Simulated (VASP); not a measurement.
# B2W (P6_3/mmc) in VASP: single point with r2SCAN

Aim: the single point of B2W with r2SCAN.

Everything below comes from runs of VASP 6.6.1. Logs are shortened: lines on timing, memory, paths and dates and some standing lists are left out, and cuts for length are marked.

**1. The cell of the first run**

It takes space group P6_3/mmc (No. 194, hexagonal). Conventional cell: a = 2.908 Å, b = 2.908 Å, c = 13.618 Å, α = 90.00°, β = 90.00°, γ = 120.00°. Within 2.4 Å of B (site symmetry 3m) lie 3 B at 1.79 Å and 4 W at 2.16 to 2.27 Å. Within 2.2 Å of B (site symmetry -6m2) lie 3 B at 1.68 Å. B (site symmetry -6m2) has 3 B at 1.68 Å within 2.2 Å. Within 3.0 Å of W (site symmetry 3m) lie 10 B at 2.16 to 2.29 Å and 6 W at 2.91 Å.

**2. Single point, r2SCAN (8.31 Å³/atom)**

Contents of POSCAR:

```
B2W
1.0
    2.9077652102      0.0000000000      0.0000000000
   -1.4538826051      2.5181985403      0.0000000000
    0.0000000000      0.0000000000     13.6178546861
B W
8 4
Direct
    0.3333333333      0.6666666667      0.9767518616
    0.6666666667      0.3333333333      0.4767518616
    0.3333333333      0.6666666667      0.5232481384
    0.6666666667      0.3333333333      0.0232481384
    0.3333333333      0.6666666667      0.7500000000
    0.6666666667      0.3333333333      0.2500000000
    0.0000000000      0.0000000000      0.2500000000
    0.0000000000      0.0000000000      0.7500000000
    0.3333333333      0.6666666667      0.1352993023
    0.6666666667      0.3333333333      0.6352993023
    0.3333333333      0.6666666667      0.3647006977
    0.6666666667      0.3333333333      0.8647006977
```

Contents of INCAR.step1:

```
SYSTEM = B2W
  PREC = Accurate
  ENCUT = 520
  ISMEAR = 0
  SIGMA = 0.1
  LREAL = .False.
  LASPH = .True.
  NELM = 80
  NBANDS = 52
  GGA = PE
  ALGO = Normal
  EDIFF = 1E-4
  LWAVE = .True.
  LCHARG = .False.
```

Contents of INCAR.step2:

```
SYSTEM = B2W
  PREC = Accurate
  ENCUT = 520
  EDIFF = 1E-7
  ISMEAR = 0
  SIGMA = 0.1
  LREAL = .False.
  LASPH = .True.
  NELM = 80
  ALGO = Normal
  ISIF = 2
  LWAVE = .False.
  LCHARG = .False.
  METAGGA = R2SCAN
  LMIXTAU = .True.
  NBANDS = 52
  ISTART = 1
```

Contents of KPOINTS:

```
regular mesh
0
Gamma
  15 15 4
  0 0 0
```

Potentials or basis: VASP PAW PBE potentials, release 64 (B, W_sv).

Launch:

```console
> cat potpaw_PBE.64/B/POTCAR potpaw_PBE.64/W_sv/POTCAR > POTCAR
> cp INCAR.step1 INCAR
> mpirun -np 1 vasp_std > vasp.out
> cp INCAR.step2 INCAR
> mpirun -np 1 vasp_std > vasp.out
```

OUTCAR:

```text
SYSTEM = B2W
   PREC = Accurate
   ENCUT = 520
   EDIFF = 1E-7
   ISMEAR = 0
   LREAL = .False.
   LASPH = .True.
   NELM = 80
   ISIF = 2
   METAGGA = R2SCAN
   ISTART = 1

 ion  position               nearest neighbor table
   1  0.333  0.667  0.977-   4 1.79   4 1.79   4 1.79   9 2.16  12 2.27  12 2.27  12 2.27
   2  0.667  0.333  0.477-   3 1.79   3 1.79   3 1.79  10 2.16  11 2.27  11 2.27  11 2.27
   3  0.333  0.667  0.523-   2 1.79   2 1.79   2 1.79  11 2.16  10 2.27  10 2.27  10 2.27
   4  0.667  0.333  0.023-   1 1.79   1 1.79   1 1.79  12 2.16   9 2.27   9 2.27   9 2.27
   5  0.333  0.667  0.750-   8 1.68   8 1.68   8 1.68  10 2.29  12 2.29  10 2.29  12 2.29  12 2.29
                            10 2.29
   6  0.667  0.333  0.250-   7 1.68   7 1.68   7 1.68  11 2.29   9 2.29  11 2.29   9 2.29  11 2.29
                             9 2.29
   7  0.000  0.000  0.250-   6 1.68   6 1.68   6 1.68  11 2.29   9 2.29   9 2.29  11 2.29   9 2.29
                            11 2.29
   8  0.000  0.000  0.750-   5 1.68   5 1.68   5 1.68  12 2.29  10 2.29  12 2.29  10 2.29  12 2.29
                            10 2.29
   9  0.333  0.667  0.135-   1 2.16   4 2.27   4 2.27   4 2.27   6 2.29   7 2.29   6 2.29   7 2.29
                             7 2.29   6 2.29  11 3.12
  10  0.667  0.333  0.635-   2 2.16   3 2.27   3 2.27   3 2.27   5 2.29   8 2.29   5 2.29   8 2.29
                             8 2.29   5 2.29  12 3.12
  11  0.333  0.667  0.365-   3 2.16   2 2.27   2 2.27   2 2.27   6 2.29   7 2.29   6 2.29   7 2.29
                             7 2.29   6 2.29   9 3.12
  12  0.667  0.333  0.865-   4 2.16   1 2.27   1 2.27   1 2.27   5 2.29   8 2.29   5 2.29   8 2.29
                             8 2.29   5 2.29  10 3.12

  LATTYP: Found a hexagonal cell.
 ALAT       =     2.9077652102
 C/A-ratio  =     4.6832717574

  Lattice vectors:

 A1 = (   2.9077652102,   0.0000000000,   0.0000000000)
 A2 = (  -1.4538826051,   2.5181985403,   0.0000000000)
 A3 = (   0.0000000000,   0.0000000000,  13.6178546861)

Analysis of symmetry for initial positions (statically):
=====================================================================
 Subroutine PRICEL returns:
 Original cell was already a primitive cell.

 Routine SETGRP: Setting up the symmetry group for a
 hexagonal supercell.

 Subroutine GETGRP returns: Found 24 space group operations
 (whereof 12 operations were pure point group operations)
 out of a pool of 24 trial point group operations.

The static configuration has the point symmetry D_3d.
[... 141 lines left out ...]
   ISIF   =      2    stress and relaxation
   ISYM   =      2    0-nonsym 1-usesym 2-fastsym
   POTIM  = 0.5000    time-step for ionic-motion
   TEBEG  =    0.0;   TEEND  =   0.0 temperature during run
   PSTRESS=    0.0 pullay stress
   NELECT =      80.0000    total number of electrons
   NUPDOWN=      -1.0000    fix difference up-down
   EMIN   =  10.00;   EMAX   =-10.00  energy-range for DOS
   EFERMI =   0.00;   METHOD = LEGACY
   ISMEAR =     0;   SIGMA  =   0.10  broadening in eV -4-tet -1-fermi 0-gaus
   EFERMI_NEDOS =   21; number of points for ismear=-14 and -15
   IALGO  =     38    algorithm
   IMIX   =      4    mixing-type and parameters
     AMIX     =   0.40;   BMIX     =  1.00
     AMIX_MAG =   1.60;   BMIX_MAG =  1.00
  volume/ion in A,a.u.               =       8.31        56.08
  Fermi-wavevector in a.u.,A,eV,Ry     =   1.521197  2.874646 31.484435  2.314041
  Thomas-Fermi vector in A             =   2.629945
   LORBIT       =      0    0 simple, 1 ext, 2 COOP (PROOUT), +10 PAW based schemes
   METAGGA = R2SCAN    functional components
   LHFCALC =     F    Hartree Fock is set to
   AEXX    =    0.0000 exact exchange contribution
   IVDW    =     0    specifies the selected vdW correction
   LEPSILON=     F    determine dielectric tensor
   LRPA    =     F    only Hartree local field effects (RPA)
 non-spin polarized calculation
 Gauss-broadening in eV      SIGMA  =   0.10
  energy-cutoff  :      520.00
  volume of cell :       99.71
 maximum number of plane-waves:      2751
 NGX is ok and might be reduce to    24
   NGX = 11   NGY = 11   NGZ = 51

 number of electron      80.0000000 magnetization

 Free energy of the ion-electron system (eV)
  ---------------------------------------------------
  ext. energy  EPLUGINS =         0.00000000
  ---------------------------------------------------
  free energy    TOTEN  =      -266.91379823 eV

  energy without entropy =     -266.90543026  energy(sigma->0) =     -266.90961425

 E-fermi :  12.2634     XC(G=0): -15.0004

 val. band max:       12.2593642167   @ k =   0.1333   0.0000   0.2500
 cond. band min:      12.3202220918   @ k =   0.2000   0.0667   0.2500
 fundamental gap:      0.0608578751
 Fermi energy:        12.2634011717

 k-point     1 :       0.0000    0.0000    0.0000
  band No.  band energies     occupation
      1     -64.2100      2.00000
      2     -64.2098      2.00000
      3     -64.2024      2.00000
      4     -64.2021      2.00000
      5     -28.2930      2.00000
      6     -28.2651      2.00000
[... 1309 lines left out ...]
     51      18.4228      0.00000
     52      18.7403      0.00000

 [... further k-points ...]
[... 5 lines left out ...]
  --------------------------------------------------------------------------------------
  -------------------------------------------------------------------------------------
  Total       24.5354566     24.5354566     24.4461701      0.0000000      0.0000000      0.0000000
  in kB      394.2273295    394.2273295    392.7927035      0.0000000      0.0000000      0.0000000
  external PRESSURE =     393.7491208 kB  Pullay stress =       0.0000000 kB

 VOLUME and BASIS-vectors are now :
 -----------------------------------------------------------------------------
  energy-cutoff  :      520.00
  volume of cell :       99.71
      direct lattice vectors                 reciprocal lattice vectors
     2.907765210  0.000000000  0.000000000     0.343906721  0.198554638  0.000000000
    -1.453882605  2.518198540  0.000000000     0.000000000  0.397109276  0.000000000
     0.000000000  0.000000000 13.617854686     0.000000000  0.000000000  0.073433006

 POSITION                                       TOTAL-FORCE (eV/Angst)
 -----------------------------------------------------------------------------------
     -0.00000      1.67880     13.30126        -0.000000      0.000000     -0.002433
      1.45388      0.83940      6.49234        -0.000000     -0.000000     -0.002433
     -0.00000      1.67880      7.12552         0.000000      0.000000      0.002433
      1.45388      0.83940      0.31659         0.000000      0.000000      0.002433
     -0.00000      1.67880     10.21339        -0.000000      0.000000      0.000000
      1.45388      0.83940      3.40446         0.000000     -0.000000      0.000000
      0.00000      0.00000      3.40446         0.000000     -0.000000      0.000000
      0.00000      0.00000     10.21339        -0.000000      0.000000      0.000000
     -0.00000      1.67880      1.84249         0.000000      0.000000     -0.030690
      1.45388      0.83940      8.65141        -0.000000     -0.000000     -0.030690
     -0.00000      1.67880      4.96644        -0.000000      0.000000      0.030690
      1.45388      0.83940     11.77537         0.000000     -0.000000      0.030690
 -----------------------------------------------------------------------------------
    total drift:                               -0.000000      0.000000     -0.000000

  FREE ENERGIE OF THE ION-ELECTRON SYSTEM (eV)
  ---------------------------------------------------
  free  energy   TOTEN  =      -266.9137982275 eV

  energy  without entropy=     -266.9054302629  energy(sigma->0) =     -266.90961425
```

It took 15 min on 1 thread of Intel Xeon 6975P-C (Granite Rapids), shared host; peak memory 0.47 GiB.

Results:

* Free energy: -266.9138 eV
* Pressure: 39.4 GPa
* Largest force: 0.031 eV/Å
* Band gap on the k mesh: zero (bands 40 and 41 overlap by 2.50 eV)

Forces in eV/Å, atoms in the order of the input:
```
B    0.000  0.000 -0.002
B    0.000  0.000 -0.002
B    0.000  0.000  0.002
B    0.000  0.000  0.002
B    0.000  0.000  0.000
B    0.000  0.000  0.000
B    0.000  0.000  0.000
B    0.000  0.000  0.000
W    0.000  0.000 -0.031
W    0.000  0.000 -0.031
W    0.000  0.000  0.031
W    0.000  0.000  0.031
```

Levels at points of the mesh, in eV from the Fermi level:
```
           k point  band 38  band 39  band 40  band 41  band 42  band 43
(0.00, 0.00, 0.00)    -1.70    -1.67    -1.67    -0.74    -0.74     0.50
(0.00, 0.00, 0.50)    -1.92    -1.91    -1.91    -0.33    -0.33    -0.33
```

Caveat: the cell stands under pressure; the PAW data sets were made with another functional, which shifts forces and pressure a little; spin-orbit coupling is left out, which moves the levels of the heavy elements.

The gap in the log of VASP goes by the Fermi energy; the results here count the filled bands.